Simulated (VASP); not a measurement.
Here is a VASP 6.6.1 calculation.

Contents of INCAR:

```
ALGO = Normal
EDIFF = 1E-6
ENCUT = 520
GGA = RP
ISIF = 2
ISMEAR = -1
IVDW = 12
LASPH = T
LCHARG = F
LREAL = F
LWAVE = F
NBANDS = 11
NELM = 80
PREC = Accurate
SIGMA = 0.05
```

KPOINTS

```
k-points
0
Gamma
  8 8 8
```

Contents of POSCAR:

```
Si
1.0
    0.0000000000      2.7218511865      2.7218511865
    2.7218511865      0.0000000000      2.7218511865
    2.7218511865      2.7218511865      0.0000000000
Si
2
Direct
    0.5000000000      0.5000000000      0.5000000000
    0.7500000000      0.7500000000      0.7500000000
```

Potentials or basis: VASP PAW PBE potentials, release 64 (Si).

Run with:

```bash
$ cat potpaw_PBE.64/Si/POTCAR > POTCAR
$ mpirun -np 1 vasp_std > vasp.out
```

What does it give for the band gap on the k mesh?

0.68 eV, indirect (least direct gap 2.57 eV).

What does it give for the dispersion energy per atom?

-1.187 eV.

Estimate the pressure.

-6.9 GPa.

Caveat: the PAW data sets were made with another functional, which shifts forces and pressure a little. A k mesh can miss the band edges.

Timing: the RPBE+D3(BJ) single point behind this (2 atoms in its input) needed 6 s of wall time on one MPI rank of Intel Xeon 6975P-C (Granite Rapids). The host was shared, so the time is rough.
